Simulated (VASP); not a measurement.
# MgAu (MgAu (Pm-3m)) (Pm-3m) in VASP: further runs, part 2 of 2

VASP 6.6.1. Earlier steps stand in the parts before.

**3. Relaxation of cell and atoms, r2SCAN**

Contents of POSCAR:

```
MgAu
1.0
    3.2735390000      0.0000000000      0.0000000000
    0.0000000000      3.2735390000      0.0000000000
    0.0000000000      0.0000000000      3.2735390000
Mg Au
1 1
Direct
    0.5000000000      0.5000000000      0.5000000000
    0.0000000000      0.0000000000      0.0000000000
```

Contents of INCAR.step1:

```
SYSTEM = MgAu
PREC = Accurate
ENCUT = 600
ISMEAR = -1
SIGMA = 0.05
LREAL = .FALSE.
LASPH = .TRUE.
NELM = 60
GGA = PE
ALGO = Normal
EDIFF = 1E-4
LWAVE = .TRUE.
LCHARG = .FALSE.
```

Contents of INCAR.step2:

```
SYSTEM = MgAu
PREC = Accurate
ENCUT = 600
EDIFF = 1E-6
ISMEAR = -1
SIGMA = 0.05
LREAL = .FALSE.
LASPH = .TRUE.
NELM = 60
ALGO = Normal
ISIF = 3
LWAVE = .FALSE.
LCHARG = .FALSE.
METAGGA = R2SCAN
LMIXTAU = .TRUE.
IBRION = 2
NSW = 80
EDIFFG = -0.01
ISTART = 1
```

Contents of KPOINTS:

```
regular mesh
0
G
  12 12 12
  0 0 0
```

Potentials or basis: VASP PAW PBE potentials, release 64 (Mg, Au).

Run with:

```console
> cat potpaw_PBE.64/Mg/POTCAR potpaw_PBE.64/Au/POTCAR > POTCAR
> cp INCAR.step1 INCAR
> mpirun -np 1 vasp_std > vasp.out
> cp INCAR.step2 INCAR
> mpirun -np 1 vasp_std > vasp.out
```

OUTCAR:

```text
SYSTEM = MgAu
   PREC = Accurate
   ENCUT = 600
   EDIFF = 1E-6
   ISMEAR = -1
   LREAL = .FALSE.
   LASPH = .TRUE.
   NELM = 60
   ISIF = 3
   METAGGA = R2SCAN
   IBRION = 2
   NSW = 80
   EDIFFG = -0.01
   ISTART = 1

 ion  position               nearest neighbor table
   1  0.500  0.500  0.500-   2 2.83   2 2.83   2 2.83   2 2.83   2 2.83   2 2.83   2 2.83   2 2.83

   2  0.000  0.000  0.000-   1 2.83   1 2.83   1 2.83   1 2.83   1 2.83   1 2.83   1 2.83   1 2.83

  LATTYP: Found a simple cubic cell.
 ALAT       =     3.2735390000

  Lattice vectors:

 A1 = (   3.2735390000,   0.0000000000,   0.0000000000)
 A2 = (   0.0000000000,   3.2735390000,   0.0000000000)
 A3 = (   0.0000000000,   0.0000000000,   3.2735390000)

Analysis of symmetry for initial positions (statically):
=====================================================================
 Subroutine PRICEL returns:
 Original cell was already a primitive cell.

 Routine SETGRP: Setting up the symmetry group for a
 simple cubic supercell.

 Subroutine GETGRP returns: Found 48 space group operations
 (whereof 48 operations were pure point group operations)
 out of a pool of 48 trial point group operations.

The static configuration has the point symmetry O_h .

Analysis of symmetry for dynamics (positions and initial velocities):
=====================================================================
 Subroutine PRICEL returns:
 Original cell was already a primitive cell.

 Routine SETGRP: Setting up the symmetry group for a
 simple cubic supercell.

 Subroutine GETGRP returns: Found 48 space group operations
 (whereof 48 operations were pure point group operations)
 out of a pool of 48 trial point group operations.

The dynamic configuration has the point symmetry O_h .

 Subroutine INISYM returns: Found 48 space group operations
 (whereof 48 operations are pure point group operations),
[... 125 lines left out ...]
   LEPSILON=     F    determine dielectric tensor
   LRPA    =     F    only Hartree local field effects (RPA)
 conjugate gradient relaxation of ions
 non-spin polarized calculation
  energy-cutoff  :      600.00
  volume of cell :       35.08
 maximum number of plane-waves:      1193
 NGX is ok and might be reduce to    28
   NGX = 13   NGY = 13   NGZ = 13

--------------------------------------- Ionic step        1  -------------------------------------------

 number of electron      12.9999999 magnetization

 Free energy of the ion-electron system (eV)
  ---------------------------------------------------
  ext. energy  EPLUGINS =         0.00000000
  ---------------------------------------------------
  free energy    TOTEN  =       -55.99449592 eV

  energy without entropy =      -55.98960698  energy(sigma->0) =      -55.99205145

------------------------ aborting loop because EDIFF is reached ----------------------------------------

  FORCE on cell =-STRESS in cart. coord.  units (eV):
  Direction    XX          YY          ZZ          XY          YZ          ZX
  --------------------------------------------------------------------------------------
  -------------------------------------------------------------------------------------
  Total       -0.1250081     -0.1250081     -0.1250081      0.0000000      0.0000000     -0.0000000
  in kB       -5.7094736     -5.7094736     -5.7094736      0.0000000      0.0000000     -0.0000000
  external PRESSURE =      -5.7094736 kB  Pullay stress =       0.0000000 kB
[... 59 lines left out ...]
--------------------------------------- Ionic step        3  -------------------------------------------

 number of electron      12.9999998 magnetization

 Free energy of the ion-electron system (eV)
  ---------------------------------------------------
  ext. energy  EPLUGINS =         0.00000000
  ---------------------------------------------------
  free energy    TOTEN  =       -55.99490155 eV

  energy without entropy =      -55.99008591  energy(sigma->0) =      -55.99249373

 E-fermi :   6.6790     XC(G=0): -11.8040

 val. band max:        6.6442054579   @ k =   0.5000   0.4167   0.2500
 cond. band min:       6.7395572688   @ k =   0.3333   0.1667   0.0833
 fundamental gap:      0.0953518109
 Fermi energy:         6.6790450652

 k-point     1 :       0.0000    0.0000    0.0000
  band No.  band energies     occupation
      1      -2.8267      2.00000
      2       0.6233      2.00000
      3       0.6233      2.00000
      4       2.4483      2.00000
      5       2.4483      2.00000
      6       2.4483      2.00000
      7      12.4706      0.00000
      8      12.4706      0.00000
      9      12.4706      0.00000
     10      16.0864      0.00000
[... 287 lines left out ...]
 k-point    24 :       0.4167    0.3333    0.0000
  band No.  band energies     occupation
      1       0.2366      2.00000
      2       0.6029      2.00000
      3       1.8492      2.00000
      4       1.9904      2.00000
      5       2.1868      2.00000
      6       3.1637      2.00000
      7       5.8748      2.00000
      8       8.7189      0.00000
      9      12.5350      0.00000
     10      17.9708      0.00000

 [... further k-points ...]
[... 5 lines left out ...]
  --------------------------------------------------------------------------------------
  -------------------------------------------------------------------------------------
  Total        0.0042539      0.0042539      0.0042539      0.0000000      0.0000000     -0.0000000
  in kB        0.1955314      0.1955314      0.1955314      0.0000000      0.0000000     -0.0000000
  external PRESSURE =       0.1955314 kB  Pullay stress =       0.0000000 kB
[... 17 lines left out ...]
  FREE ENERGIE OF THE ION-ELECTRON SYSTEM (eV)
  ---------------------------------------------------
  free  energy   TOTEN  =       -55.9949015476 eV

  energy  without entropy=      -55.9900859136  energy(sigma->0) =      -55.99249373

 reached required accuracy - stopping structural energy minimisation
```

OSZICAR.step1:

```text
N       E                     dE             d eps       ncg     rms          rms(c)
DAV:   1     0.583149139379E+02    0.58315E+02   -0.63081E+03  1712   0.122E+03
DAV:   2    -0.517809909924E+01   -0.63493E+02   -0.59587E+02  1806   0.206E+02
DAV:   3    -0.650064120529E+01   -0.13225E+01   -0.13090E+01  1970   0.300E+01
DAV:   4    -0.650671735431E+01   -0.60761E-02   -0.60714E-02  1874   0.225E+00
DAV:   5    -0.650676066902E+01   -0.43315E-04   -0.43314E-04  1904   0.210E-01    0.547E+00
DAV:   6    -0.598821149432E+01    0.51855E+00   -0.28954E+00  1772   0.161E+01    0.281E+00
DAV:   7    -0.596724438392E+01    0.20967E-01   -0.26377E-02  1746   0.181E+00    0.157E+00
DAV:   8    -0.595497966983E+01    0.12265E-01   -0.77941E-03  1786   0.753E-01    0.952E-02
DAV:   9    -0.595496783843E+01    0.11831E-04   -0.15090E-04  1392   0.124E-01
   1 F= -.59549678E+01 E0= -.59523390E+01  d E =-.525769E-02
```

Run time: 1.8 min. Hardware: 1 thread of Intel Xeon 6975P-C (Granite Rapids), shared host; peak memory 0.21 GiB.

Results:

```yaml
Free_energy: -55.9949 eV
Relaxed_volume: 17.43 Å³/atom
Relaxed_cell: a = 3.267 Å, b = 3.267 Å, c = 3.267 Å, α = 90.00°, β = 90.00°, γ = 90.00°
Space_group_after_relaxing_to_0.05_Å: Pm-3m (No. 221)
Energy_gained_by_relaxing: 0.2 meV/atom
Ionic_steps: 3
Pressure_after_relaxing: 0.0 GPa
```

Step by step:
| step | energy change (eV) | largest force (eV/Å) | pressure (GPa) | volume (Å³) |
| --- | --- | --- | --- | --- |
| 1 | 0.0000 | 0.0000 | -0.57 | 35.08 |
| 2 | -0.0003 | 0.0000 | 0.24 | 34.76 |
| 3 | -0.0004 | 0.0000 | 0.02 | 34.86 |

Final structure:
```xyz
2
Lattice="3.2666 0.0000 0.0000 0.0000 3.2666 0.0000 0.0000 0.0000 3.2666" Properties=species:S:1:pos:R:3 pbc="T T T"
Mg    1.6333    1.6333    1.6333
Au    0.0000    0.0000    0.0000
```

Caveat: the PAW data sets were made with another functional, which shifts forces and pressure a little; spin-orbit coupling is left out, which moves the levels of the heavy elements.
